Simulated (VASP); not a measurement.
# BaS (Fm-3m) in VASP: notebook

One crystal, BaS, is run at these levels: PBE; tasks: single point.

Program: VASP 6.6.1. These are calculated values, not measurements. Logs are shortened: lines on timing, memory, paths and dates and some standing lists are left out, and cuts for length are marked.

### 1 The cell of the first run

Symmetry: Fm-3m, No. 225, cubic system. Conventional cell: a = 6.397 Å, b = 6.397 Å, c = 6.397 Å, α = 90.00°, β = 90.00°, γ = 90.00°. Around Ba (site symmetry m-3m) lie 6 S at 3.20 Å. S (site symmetry m-3m) is surrounded by 6 Ba at 3.20 Å.

### 2 Single point, PBE (strain hydro of -0.005)

File INCAR:

```
  PREC = Accurate
  ENCUT = 520
  EDIFF = 1E-7
  ISMEAR = 0
  SIGMA = 0.01
  LREAL = F
  LASPH = T
  NELM = 60
  ALGO = Normal
  ISIF = 2
  LWAVE = F
  LCHARG = F
  GGA = PE
  NBANDS = 15
```

File KPOINTS:

```
Automatic mesh
0
Gamma
  6 6 6
```

File POSCAR:

```
BaS
1.0
    0.0000000000      3.1983207817      3.1983207817
    3.1983207817      0.0000000000      3.1983207817
    3.1983207817      3.1983207817      0.0000000000
Ba S
1 1
Direct
    0.0000000000      0.0000000000      0.0000000000
    0.5000000000      0.5000000000      0.5000000000
```

Potentials or basis: VASP PAW PBE potentials, release 64 (Ba_sv, S).

The run is started by

```sh
cat potpaw_PBE.64/Ba_sv/POTCAR potpaw_PBE.64/S/POTCAR > POTCAR
mpirun -np 1 vasp_std > vasp.out
```

OUTCAR:

```text
PREC = Accurate
   ENCUT = 520
   EDIFF = 1E-7
   ISMEAR = 0
   LREAL = F
   LASPH = T
   NELM = 60
   ISIF = 2
   GGA = PE

 ion  position               nearest neighbor table
   1  0.000  0.000  0.000-   2 3.20   2 3.20   2 3.20   2 3.20   2 3.20   2 3.20
   2  0.500  0.500  0.500-   1 3.20   1 3.20   1 3.20   1 3.20   1 3.20   1 3.20

  LATTYP: Found a face centered cubic cell.
 ALAT       =     6.3966415634

  Lattice vectors:

 A1 = (   0.0000000000,   3.1983207817,   3.1983207817)
 A2 = (   3.1983207817,   0.0000000000,   3.1983207817)
 A3 = (   3.1983207817,   3.1983207817,   0.0000000000)

Analysis of symmetry for initial positions (statically):
=====================================================================
 Subroutine PRICEL returns:
 Original cell was already a primitive cell.

 Routine SETGRP: Setting up the symmetry group for a
 face centered cubic supercell.

 Subroutine GETGRP returns: Found 48 space group operations
 (whereof 48 operations were pure point group operations)
 out of a pool of 48 trial point group operations.

The static configuration has the point symmetry O_h .

Analysis of symmetry for dynamics (positions and initial velocities):
=====================================================================
 Subroutine PRICEL returns:
 Original cell was already a primitive cell.

 Routine SETGRP: Setting up the symmetry group for a
 face centered cubic supercell.

 Subroutine GETGRP returns: Found 48 space group operations
 (whereof 48 operations were pure point group operations)
 out of a pool of 48 trial point group operations.

The dynamic configuration has the point symmetry O_h .

 Subroutine INISYM returns: Found 48 space group operations
 (whereof 48 operations are pure point group operations),
 and found     1 'primitive' translations

----------------------------------------------------------------------------------------

                                     Primitive cell

  volume of cell :      65.4329

  direct lattice vectors                    reciprocal lattice vectors
     0.000000000  3.198320782  3.198320782    -0.156332036  0.156332036  0.156332036
     3.198320782  0.000000000  3.198320782     0.156332036 -0.156332036  0.156332036
     3.198320782  3.198320782  0.000000000     0.156332036  0.156332036 -0.156332036

  length of vectors
     4.523108626  4.523108626  4.523108626     0.270775029  0.270775029  0.270775029

  position of ions in fractional coordinates (direct lattice)
     0.000000000  0.000000000  0.000000000
     0.500000000  0.500000000  0.500000000

  ion indices of the primitive-cell ions
   primitive index   ion index
                 1           1
                 2           2

----------------------------------------------------------------------------------------

 KPOINTS: Automatic mesh

Automatic generation of k-mesh.
 Grid dimensions read from file:
 generate k-points for:    6    6    6

 Generating k-lattice:

  Cartesian coordinates                     Fractional coordinates (reciprocal lattice)
    -0.026055339  0.026055339  0.026055339     0.166666667  0.000000000  0.000000000
     0.026055339 -0.026055339  0.026055339     0.000000000  0.166666667  0.000000000
     0.026055339  0.026055339 -0.026055339     0.000000000  0.000000000  0.166666667

  Length of vectors
     0.045129172  0.045129172  0.045129172

  Shift w.r.t. Gamma in fractional coordinates (k-lattice)
     0.000000000  0.000000000  0.000000000

 Subroutine IBZKPT returns following result:
 ===========================================

 Found     16 irreducible k-points:

 Following reciprocal coordinates:
            Coordinates               Weight
  0.000000  0.000000  0.000000      1.000000
  0.166667  0.000000  0.000000      8.000000
  0.333333  0.000000  0.000000      8.000000
  0.500000  0.000000  0.000000      4.000000
  0.166667  0.166667  0.000000      6.000000
  0.333333  0.166667  0.000000     24.000000
[... 8 lines left out ...]
 -0.333333  0.333333  0.166667     24.000000
 -0.333333  0.500000  0.166667     12.000000
   k-points           NKPTS =     16   k-points in BZ     NKDIM =     16   number of bands    NBANDS=     15
   number of dos      NEDOS =    301   number of ions     NIONS =      2
   total plane-waves  NPLWV =  46656
   dimension x,y,z NGX =    36 NGY =   36 NGZ =   36
   dimension x,y,z NGXF=    72 NGYF=   72 NGZF=   72
   ions per type =               1   1
   NGX,Y,Z   is equivalent  to a cutoff of  13.23, 13.23, 13.23 a.u.
   NGXF,Y,Z  is equivalent  to a cutoff of  26.46, 26.46, 26.46 a.u.
 SYSTEM =  unknown system
   PREC   = accura    normal or accurate (medium, high low for compatibility)
   ISTART =      0    job   : 0-new  1-cont  2-samecut
   ICHARG =      2    charge: 1-file 2-atom 10-const
   ISPIN  =      1    spin polarized calculation?
   LNONCOLLINEAR =      F non collinear calculations
   LSORBIT =      F    spin-orbit coupling
   LASPH  =      T    aspherical Exc in radial PAW
   ENCUT  =  520.0 eV  38.22 Ry    6.18 a.u.   8.41  8.41  8.41*2*pi/ulx,y,z
   NELM   =     60;   NELMIN=  2; NELMDL= -5     # of ELM steps
   EDIFF  = 0.1E-06   stopping-criterion for ELM
   LREAL  =      F    real-space projection
   EDIFFG = 0.1E-05   stopping-criterion for IOM
   NSW    =      0    number of steps for IOM
   IBRION =     -1    ionic relax: 0-MD 1-quasi-New 2-CG
   NFREE  =      0    steps in history (QN), initial steepest desc. (CG)
   ISIF   =      2    stress and relaxation
   ISYM   =      2    0-nonsym 1-usesym 2-fastsym
   POTIM  = 0.5000    time-step for ionic-motion
   TEBEG  =    0.0;   TEEND  =   0.0 temperature during run
   PSTRESS=    0.0 pullay stress
   NELECT =      16.0000    total number of electrons
   NUPDOWN=      -1.0000    fix difference up-down
   EMIN   =  10.00;   EMAX   =-10.00  energy-range for DOS
   EFERMI =   0.00;   METHOD = LEGACY
   ISMEAR =     0;   SIGMA  =   0.01  broadening in eV -4-tet -1-fermi 0-gaus
   EFERMI_NEDOS =   21; number of points for ismear=-14 and -15
   IALGO  =     38    algorithm
   IMIX   =      4    mixing-type and parameters
     AMIX     =   0.40;   BMIX     =  1.00
     AMIX_MAG =   1.60;   BMIX_MAG =  1.00
  volume/ion in A,a.u.               =      32.72       220.78
  Fermi-wavevector in a.u.,A,eV,Ry     =   1.023724  1.934557 14.259048  1.048010
  Thomas-Fermi vector in A             =   2.157473
   LORBIT       =      0    0 simple, 1 ext, 2 COOP (PROOUT), +10 PAW based schemes
   GGA     = PE    functional components
   LHFCALC =     F    Hartree Fock is set to
   AEXX    =    0.0000 exact exchange contribution
   IVDW    =     0    specifies the selected vdW correction
   LEPSILON=     F    determine dielectric tensor
   LRPA    =     F    only Hartree local field effects (RPA)
 non-spin polarized calculation
 Gauss-broadening in eV      SIGMA  =   0.01
  energy-cutoff  :      520.00
  volume of cell :       65.43
 maximum number of plane-waves:      1807
 NGX is ok and might be reduce to    36
   NGX = 17   NGY = 17   NGZ = 17

 number of electron      16.0000002 magnetization

 Free energy of the ion-electron system (eV)
  ---------------------------------------------------
  ext. energy  EPLUGINS =         0.00000000
  ---------------------------------------------------
  free energy    TOTEN  =       -10.18693581 eV

  energy without entropy =      -10.18693581  energy(sigma->0) =      -10.18693581

 E-fermi :   1.5368     XC(G=0):  -8.6079

 val. band max:        1.4318740190   @ k =   0.0000   0.0000   0.0000
 cond. band min:       3.5459863281   @ k =   0.5000   0.5000   0.0000
 fundamental gap:      2.1141123091
 Fermi energy:         1.5368133543

 k-point     1 :       0.0000    0.0000    0.0000
  band No.  band energies     occupation
      1     -24.6566      2.00000
      2      -9.7127      2.00000
      3      -9.7127      2.00000
      4      -9.7127      2.00000
      5      -8.9219      2.00000
      6       1.4319      2.00000
      7       1.4319      2.00000
      8       1.4319      2.00000
      9       5.0104      0.00000
     10       5.2997      0.00000
     11       5.2997      0.00000
     12       5.2997      0.00000
     13       6.2210      0.00000
     14       6.2210      0.00000
     15      10.1593      0.00000

 k-point     2 :       0.1667    0.0000    0.0000
  band No.  band energies     occupation
      1     -24.6457      2.00000
      2     -10.1540      2.00000
      3      -9.7223      2.00000
      4      -9.7223      2.00000
      5      -8.4572      2.00000
      6       0.7832      2.00000
      7       1.0915      2.00000
      8       1.0915      2.00000
      9       5.3397      0.00000
     10       5.7062      0.00000
     11       5.7062      0.00000
     12       5.9828      0.00000
     13       6.9936      0.00000
     14       6.9936      0.00000
     15      11.2085      0.00000

 k-point     3 :       0.3333    0.0000    0.0000
  band No.  band energies     occupation
      1     -24.6238      2.00000
      2     -10.6463      2.00000
      3      -9.7413      2.00000
      4      -9.7413      2.00000
      5      -7.9138      2.00000
      6      -0.1268      2.00000
      7       0.5682      2.00000
      8       0.5682      2.00000
      9       5.8927      0.00000
     10       6.7867      0.00000
     11       6.7867      0.00000
     12       7.4326      0.00000
     13       8.7354      0.00000
     14       8.7354      0.00000
     15      11.7845      0.00000
[... 199 lines left out ...]
 k-point    15 :      -0.3333    0.3333    0.1667
  band No.  band energies     occupation
      1     -24.6028      2.00000
      2     -10.4820      2.00000
      3      -9.9768      2.00000
      4      -9.8814      2.00000
      5      -8.1484      2.00000
      6       0.1530      2.00000
      7       0.7317      2.00000
      8       0.7944      2.00000
      9       5.8846      0.00000
     10       5.9885      0.00000
     11       8.0380      0.00000
     12       8.4074      0.00000
     13       8.7783      0.00000
     14      10.7528      0.00000
     15      10.8893      0.00000

 k-point    16 :      -0.3333    0.5000    0.1667
  band No.  band energies     occupation
      1     -24.5996      2.00000
      2     -10.1693      2.00000
      3     -10.1192      2.00000
      4      -9.9751      2.00000
      5      -8.4164      2.00000
      6       0.5376      2.00000
      7       0.8983      2.00000
      8       1.0454      2.00000
      9       4.6350      0.00000
     10       6.9547      0.00000
     11       7.5969      0.00000
     12       8.3786      0.00000
     13       8.9207      0.00000
     14       9.7262      0.00000
     15      11.2264      0.00000

------------------------ aborting loop because EDIFF is reached ----------------------------------------

  FORCE on cell =-STRESS in cart. coord.  units (eV):
  Direction    XX          YY          ZZ          XY          YZ          ZX
  --------------------------------------------------------------------------------------
  -------------------------------------------------------------------------------------
  Total        0.5009398      0.5009398      0.5009398     -0.0000000     -0.0000000      0.0000000
  in kB       12.2659183     12.2659183     12.2659183     -0.0000000     -0.0000000      0.0000000
  external PRESSURE =      12.2659183 kB  Pullay stress =       0.0000000 kB

 VOLUME and BASIS-vectors are now :
 -----------------------------------------------------------------------------
  energy-cutoff  :      520.00
  volume of cell :       65.43
      direct lattice vectors                 reciprocal lattice vectors
     0.000000000  3.198320782  3.198320782    -0.156332036  0.156332036  0.156332036
     3.198320782  0.000000000  3.198320782     0.156332036 -0.156332036  0.156332036
     3.198320782  3.198320782  0.000000000     0.156332036  0.156332036 -0.156332036

 POSITION                                       TOTAL-FORCE (eV/Angst)
 -----------------------------------------------------------------------------------
      0.00000      0.00000      0.00000         0.000000      0.000000     -0.000000
      3.19832      3.19832      3.19832         0.000000      0.000000      0.000000
 -----------------------------------------------------------------------------------
    total drift:                                0.000000      0.000000      0.000000

  FREE ENERGIE OF THE ION-ELECTRON SYSTEM (eV)
  ---------------------------------------------------
  free  energy   TOTEN  =       -10.1869358065 eV

  energy  without entropy=      -10.1869358065  energy(sigma->0) =      -10.18693581
```

Run time: 13 s. Hardware: 1 thread of AMD EPYC 9R14 (Zen 4), shared host; peak memory 0.17 GiB.

What came out:

```
Free energy            : -10.1869 eV
Pressure               : 1.2 GPa
Band gap on the k mesh : 2.11 eV, indirect (least direct gap 2.25 eV)
```

Caveat: spin-orbit coupling is left out, which moves the levels of the heavy elements. A k mesh can miss the band edges.

### 3 Single point, PBE (strain trig of -0.005)

File INCAR:

```
SYSTEM = BaS
PREC = Accurate
ENCUT = 520
EDIFF = 1E-6
ISMEAR = 0
SIGMA = 0.01
LREAL = .FALSE.
LASPH = .TRUE.
NELM = 80
ALGO = Normal
ISIF = 2
LWAVE = .FALSE.
LCHARG = .FALSE.
GGA = PE
NBANDS = 15
```

File KPOINTS:

```
Automatic mesh
0
G
  6 6 6
  0 0 0
```

File POSCAR:

```
BaS
1.0
   -0.0321439275      3.1983207817      3.1983207817
    3.1983207817     -0.0321439275      3.1983207817
    3.1983207817      3.1983207817     -0.0321439275
Ba S
1 1
Direct
    0.0000000000      0.0000000000      0.0000000000
    0.5000000000      0.5000000000      0.5000000000
```

Potentials or basis: VASP PAW PBE potentials, release 64 (Ba_sv, S).

The run is started by

```sh
cat potpaw_PBE.64/Ba_sv/POTCAR potpaw_PBE.64/S/POTCAR > POTCAR
mpirun -np 1 vasp_std > vasp.out
```

Run time: 23 s. Hardware: 1 thread of AMD EPYC 9R14 (Zen 4), shared host; peak memory 0.18 GiB.

The run converged. Its results:

* Free energy: -10.1914 eV
* Pressure: 0.5 GPa
* Band gap on the k mesh: 2.11 eV, indirect (least direct gap 2.27 eV)

Stress tensor (GPa, compression positive):
```
0.54 0.18 0.18
0.18 0.54 0.18
0.18 0.18 0.54
```

Levels at points of the mesh, in eV from the valence-band top:
| k point | band 5 | band 6 | band 7 | band 8 | band 9 | band 10 | band 11 | band 12 |
| --- | --- | --- | --- | --- | --- | --- | --- | --- |
| (0.00, 0.00, 0.00) | -10.35 | -0.03 | -0.03 | 0.00 | 3.48 | 3.80 | 3.80 | 3.93 |
| (0.50, 0.00, 0.00) | -9.20 | -1.92 | -1.09 | -1.03 | 5.43 | 5.61 | 6.13 | 6.27 |
| (0.50, 0.50, 0.00) | -10.26 | -0.57 | -0.18 | -0.16 | 2.11 | 5.86 | 5.88 | 7.33 |
| (0.50, 0.50, 0.50) | -9.21 | -1.91 | -1.11 | -1.11 | 5.48 | 5.61 | 6.26 | 6.26 |

Caveat: spin-orbit coupling is left out, which moves the levels of the heavy elements.
